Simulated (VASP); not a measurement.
# How SCF solver and SCF threshold change a VASP run on LaCo3CuNi, part 5 of 5

How sensitive are energy, pressure and forces of LaCo3CuNi to the SCF solver and SCF threshold? The series runs use PBE, on a cell relaxed with PBE. The cell is invented: it takes the structure of a Materials Project entry for LaCuNi4 (space group 187 there), with some of its atoms replaced by other elements, volume scaled by an estimate. It may not be a known or stable phase.

VASP 6.6.1; PBE, spin-polarised from a ferromagnetic start; plane waves and PAW (La, Cu, Ni, Co); invented cell.

Still holding for the runs below: The magnetic state follows from one typed start and may not be the lowest. The k-mesh is coarse for a metal.

So far. Step 15 (SCF threshold: EDIFF = 1E-05): Against the run before the energy moves by +0.01 meV an atom and the pressure by -0.65 GPa, after 19 cycles in 33 s. The relaxed cell has a = 4.984, c = 4.079 Å (conventional setting).

## Step 16: SCF threshold: EDIFF = 1E-06 (continued)

Parts of OUTCAR (step 16):

```text
[... 7 parts as in an earlier step ...]

[... 1 further part left out ...]
[key lines of the parts left out:]
E-fermi :   9.1295
```

Against the run before the energy stays within 0.01 meV an atom; the pressure moves by -0.06 GPa, after 21 cycles in 36 s.

## Step 17: SCF threshold: EDIFF = 1E-08

Input file INCAR:

```
SYSTEM = LaCo3CuNi
PREC = Accurate
ENCUT = 400
EDIFF = 1E-08
NELM = 100
ISMEAR = -1
SIGMA = 0.05
LREAL = .FALSE.
ALGO = Normal
GGA = PE
ISPIN = 2
MAGMOM = 0 0.6 1 2 2 2
LMAXMIX = 6
LORBIT = 11
LWAVE = .FALSE.
LCHARG = .FALSE.
KPAR = 2
ISIF = 2
```

Input file POSCAR:

```
LaCo3CuNi
1.0
    4.9842140932     -0.0000000023      0.0000000000
   -2.4921065505      4.3164554147      0.0000000000
    0.0000000000      0.0000000000      4.0789452858
La Cu Ni Co
1 1 1 3
Direct
    0.6666666700      0.3333333300      0.0000000000
    0.0000000000      0.0000000000      0.0000000000
    0.3333333300      0.6666666700      0.0000000000
    0.6636453550      0.8318226725      0.5000000000
    0.1681773275      0.8318226725      0.5000000000
    0.1681773275      0.3363546450      0.5000000000
```

Input file KPOINTS:

```
Automatic mesh
0
Gamma
5 5 5
0 0 0
```

Potentials, in the order of the species: La, Cu, Ni and Co (PBE family, release 64).

On the command line:

```sh
$ mpirun -np 2 vasp_std
```

The log of the run:

```text
[... set-up lines as in an earlier step ...]
 entering main loop
       N       E                     dE             d eps       ncg     rms          rms(c)
[... 19 cycles as in an earlier step ...]
DAV:  20    -0.357014875823E+02    0.27465E-05   -0.10278E-05  4351   0.265E-02    0.722E-03
DAV:  21    -0.357014871369E+02    0.44546E-06   -0.14772E-06  4433   0.159E-02    0.452E-03
DAV:  22    -0.357014869913E+02    0.14560E-06   -0.20211E-07  3955   0.524E-03    0.258E-03
DAV:  23    -0.357014869291E+02    0.62200E-07   -0.42519E-08  2672   0.261E-03    0.167E-03
DAV:  24    -0.357014869655E+02   -0.36442E-07   -0.23397E-08  2137   0.252E-03    0.718E-04
DAV:  25    -0.357014869904E+02   -0.24942E-07   -0.22463E-08  2224   0.136E-03    0.232E-04
DAV:  26    -0.357014869982E+02   -0.77143E-08   -0.71421E-09  1801   0.964E-04
   1 F= -.35701487E+02 E0= -.35672526E+02  d E =-.579214E-01  mag=     3.8840
```

Wall time 45 s (2 MPI ranks of Intel Xeon 6975P-C (Granite Rapids), shared host); peak memory 0.5 GiB; 88 s of CPU time.

OUTCAR, selected parts (step 17):

```text
  Total        0.0167542      0.0167542     -0.0056747      0.0000000     -0.0000000      0.0000000
  in kB        0.3058881      0.3058881     -0.1036047      0.0000000     -0.0000000      0.0000000
  external PRESSURE =       0.1693905 kB  Pullay stress =       0.0000000 kB

 POSITION                                       TOTAL-FORCE (eV/Angst)
 -----------------------------------------------------------------------------------
      2.49211      1.43882      0.00000         0.000000      0.000000     -0.000000
      0.00000      0.00000      0.00000         0.000000      0.000000     -0.000000
      0.00000      2.87764      0.00000         0.000000      0.000000     -0.000000
      1.23476      3.59053      2.03947         0.003447      0.001990      0.000000
     -1.23476      3.59053      2.03947        -0.003447      0.001990      0.000000
      0.00000      1.45186      2.03947        -0.000000     -0.003980     -0.000000
 -----------------------------------------------------------------------------------
    total drift:                               -0.000020      0.000013      0.000000

  FREE ENERGIE OF THE ION-ELECTRON SYSTEM (eV)
  ---------------------------------------------------
  free  energy   TOTEN  =       -35.7014869982 eV

  energy  without entropy=      -35.6435655951  energy(sigma->0) =      -35.67252630

 magnetization (x)
# of ion       s       p       d       f       tot
--------------------------------------------------
    1       -0.007  -0.017  -0.135  -0.027  -0.186
    2       -0.012  -0.040   0.043   0.000  -0.009
    3       -0.014  -0.046   0.334   0.000   0.273
    4       -0.004  -0.025   1.407   0.000   1.378
    5       -0.004  -0.025   1.407   0.000   1.378
    6       -0.004  -0.025   1.407   0.000   1.378
--------------------------------------------------
tot         -0.045  -0.177   4.461  -0.027   4.213

[... 2 parts as in an earlier step ...]

[... 1 further part left out ...]
[key lines of the parts left out:]
E-fermi :   9.1296
```

Against the run before the energy stays within 0.01 meV an atom; the pressure moves by -0.02 GPa, after 26 cycles in 45 s.

## Step 18: The SCF threshold series as a table

This step: convergence of PBE results with the threshold; plane waves and PAW; invented cell (VASP 6.6.1).

Derived from the runs above.

Differences are taken from the run with EDIFF = 1E-08. Results of the series, by row:

```tsv
setting	status	energy less the reference (meV/atom)	pressure (GPa)	largest force difference (meV/Å)	moment (μB)	SCF cycles	wall time (s)
EDIFF = 0.01	converged	-0.04425	-1.804	8.305	3.84	13	22
EDIFF = 0.001	converged	0.03404	0.5021	3.179	3.885	15	24
EDIFF = 1E-04	converged	-0.01141	0.7466	1.444	3.88	17	27
EDIFF = 1E-05	converged	-0.001255	0.09646	0.303	3.883	19	33
EDIFF = 1E-06	converged	-3.17e-5	0.03439	0.16	3.884	21	36
EDIFF = 1E-08	converged	0	0.01694	0	3.884	26	45
```

## Step 19: Summary of results

```yaml
fewest_scf_cycles: ALGO = Normal (21)
most_scf_cycles_among_converged_runs: ALGO = Fast (79)
spread_of_the_pressure_over_the_scf_solver: 0.581 GPa
spread_of_the_energy_over_the_scf_solver: 0.00669 meV/atom
scf_threshold_from_which_the_energy_stays_within_10_mev_atom_of_the_reference: EDIFF = 0.01
scf_threshold_from_which_the_energy_stays_within_1_mev_atom_of_the_reference: EDIFF = 0.01
scf_threshold_from_which_the_pressure_stays_within_0p2_gpa_of_the_reference: EDIFF = 1E-05
spread_of_the_pressure_over_the_scf_threshold: 2.55 GPa
spread_of_the_energy_over_the_scf_threshold: 0.0783 meV/atom
```

All SCF solvers that converged agree within 0.05 meV an atom. No setting beats the 36 s of ALGO = Normal by a fifth or more; the slowest converged run is ALGO = Fast, at 2 min. On a shared host such times are rough. Yet the pressure of ALGO = Fast is +0.37 GPa off: EDIFF tests the energy, which is second order in the error of the density, while the stress is first order. From EDIFF = 0.01 on, the energy stays within 1 meV an atom of the reference, at 49 % of its time. The pressure holds within 0.2 GPa from EDIFF = 1E-05 on. The loosest stop saves 13 of 26 cycles and costs -0.0 meV an atom, -1.82 GPa, 8.3 meV/Å in forces. ALGO = VeryFast, ALGO = Damped and IMIX = 1, AMIX = 0.2 did not converge.

[Lines on the potential files, build, host, timing and source positions are cut from VASP's logs without a mark.]

[Logs are printed without paths, hosts, clocks, repeated set-up lines and the standing remarks that a program may print on its own settings, such as how far it seeks lower states.]

[Hosts, paths, dates, database ids (printed as entryN), source tags and the programs' standing remarks are cut or masked in the printed files.]

[A measured line is paired with the nearest computed mode of its activity, which favours agreement.]

[In band tables of VASP the shares of atoms and orbitals are scaled to a sum of 1 inside the atoms' spheres.]
